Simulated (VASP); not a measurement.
Here is a VASP 6.6.1 calculation.

INCAR

```
SYSTEM = LaBi2ClO4
  PREC = Accurate
  ENCUT = 520
  EDIFF = 1E-7
  ISMEAR = -1
  SIGMA = 0.05
  LREAL = .FALSE.
  LASPH = .TRUE.
  NELM = 60
  ALGO = Normal
  ISIF = 2
  LWAVE = .FALSE.
  LCHARG = .FALSE.
  GGA = PS
  NBANDS = 46
```

Contents of KPOINTS:

```
regular mesh
0
G
  7 7 3
  0 0 0
```

File POSCAR:

```
LaBi2ClO4
1.0
    4.0413885064      0.0000000000      0.0000000000
    0.0000000000      4.0413885064      0.0000000000
    0.0000000000      0.0000000000      9.4560041503
Bi La Cl O
2 1 1 4
Direct
    0.5000000000      0.5000000000      0.7216230000
    0.5000000000      0.5000000000      0.2783770000
    0.0000000000      0.0000000000      0.0000000000
    0.0000000000      0.0000000000      0.5000000000
    0.5000000000      0.0000000000      0.8383440000
    0.5000000000      0.0000000000      0.1616560000
    0.0000000000      0.5000000000      0.8383440000
    0.0000000000      0.5000000000      0.1616560000
```

Potentials or basis: VASP PAW PBE potentials, release 64 (Bi_d, La, Cl, O).

The run is started by

```sh
$ cat potpaw_PBE.64/Bi_d/POTCAR potpaw_PBE.64/La/POTCAR potpaw_PBE.64/Cl/POTCAR potpaw_PBE.64/O/POTCAR > POTCAR
$ mpirun -np 1 vasp_std > vasp.out
```

Question: What does it give for the largest force?

Answer: 0.783 eV/Å.

Question: What does it give for the band gap on the k mesh?

Answer: 1.25 eV (least direct gap 1.46 eV).

Stress tensor (GPa, compression positive):
```
-7.84  0.00  0.00
 0.00 -7.84  0.00
 0.00  0.00 -6.85
```

Caveat: the cell stands under tension; the PAW data sets were made with another functional, which shifts forces and pressure a little; spin-orbit coupling is left out, which moves the levels of the heavy elements. A k mesh can miss the band edges.

Run time: the PBEsol single point behind this (8 atoms in its input) took 3.4 min (wall time) on one MPI rank of Intel Xeon 6975P-C (Granite Rapids). The host was shared with other jobs.
